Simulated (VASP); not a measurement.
Input of a VASP 6.6.1 run:

The input INCAR:

```
SYSTEM = NbB2
  ALGO = Normal
  EDIFF = 1E-6
  ENCUT = 520
  GGA = CA
  ISIF = 2
  ISMEAR = 1
  LASPH = .True.
  LCHARG = .False.
  LREAL = .False.
  LWAVE = .False.
  NBANDS = 16
  NELM = 80
  PREC = Accurate
  SIGMA = 0.1
```

KPOINTS

```
k-points
0
Gamma
  9 9 7
  0 0 0
```

Contents of POSCAR:

```
NbB2
1.0
    3.0860000000      0.0000000000      0.0000000000
   -1.5430000000      2.6725540000      0.0000000000
    0.0000000000      0.0000000000      3.3060000000
Nb B
1 2
Direct
    0.0000000000      0.0000000000      0.0000000000
    0.3333333333      0.6666666667      0.5000000000
    0.6666666667      0.3333333333      0.5000000000
```

Potentials or basis: VASP PAW LDA potentials, release 64 (Nb_sv, B).

Command:

```console
$ cat potpaw_LDA.64/Nb_sv/POTCAR potpaw_LDA.64/B/POTCAR > POTCAR
$ mpirun -np 1 vasp_std > vasp.out
```

Problem. Estimate the pressure.

Solution. -5.0 GPa.

Stress tensor (GPa, compression positive):
```
-5.19  0.00  0.00
 0.00 -5.19  0.00
 0.00  0.00 -4.67
```

Time and hardware: the LDA single point behind this (3 atoms in its input) needed 33 s on one MPI rank of AMD EPYC 7R13 (Zen 3). The host was shared with other jobs.
